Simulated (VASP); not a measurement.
NbRh, 2 atoms in the cell. Symmetry: P4/mmm, No. 123, tetragonal system. The conventional cell has a = 2.842 Å, b = 2.842 Å, c = 3.809 Å, α = 90.00°, β = 90.00°, γ = 90.00°. Around Rh (site symmetry 4/mmm) lie 8 Nb at 2.77 Å and 4 Rh at 2.84 Å. Around Nb (site symmetry 4/mmm) lie 8 Rh at 2.77 Å and 4 Nb at 2.84 Å. 

| Property | Result |
| --- | --- |
| Program | VASP 6.6.1 |
| Task | single point |
| Functional | PBE |
| Potentials or basis | VASP PAW PBE potentials, release 64 (Rh_pv, Nb_sv) |
| Cutoff | 520 eV |
| k mesh | 9 × 9 × 7 |
| Occupations | gaussian, width 0.1 eV |
| Spin | no spin polarisation |
| Further INCAR settings | ALGO = Normal; EDIFF = 1e-06 |

Potentials or basis: VASP PAW PBE potentials, release 64 (Rh_pv, Nb_sv).

Command:

```sh
$ cat potpaw_PBE.64/Rh_pv/POTCAR potpaw_PBE.64/Nb_sv/POTCAR > POTCAR
$ mpirun -np 1 vasp_std > vasp.out
```

Hardware: 1 thread of Intel(R) Xeon(R) Platinum 8488C (Sapphire Rapids), on a shared host.

Q: Estimate the wall time of this run.

A: Wall time 19 s on 1 thread of Intel(R) Xeon(R) Platinum 8488C (Sapphire Rapids), on a shared host, peak memory 0.16 GiB. Counts: scf iterations 14, k points 60.
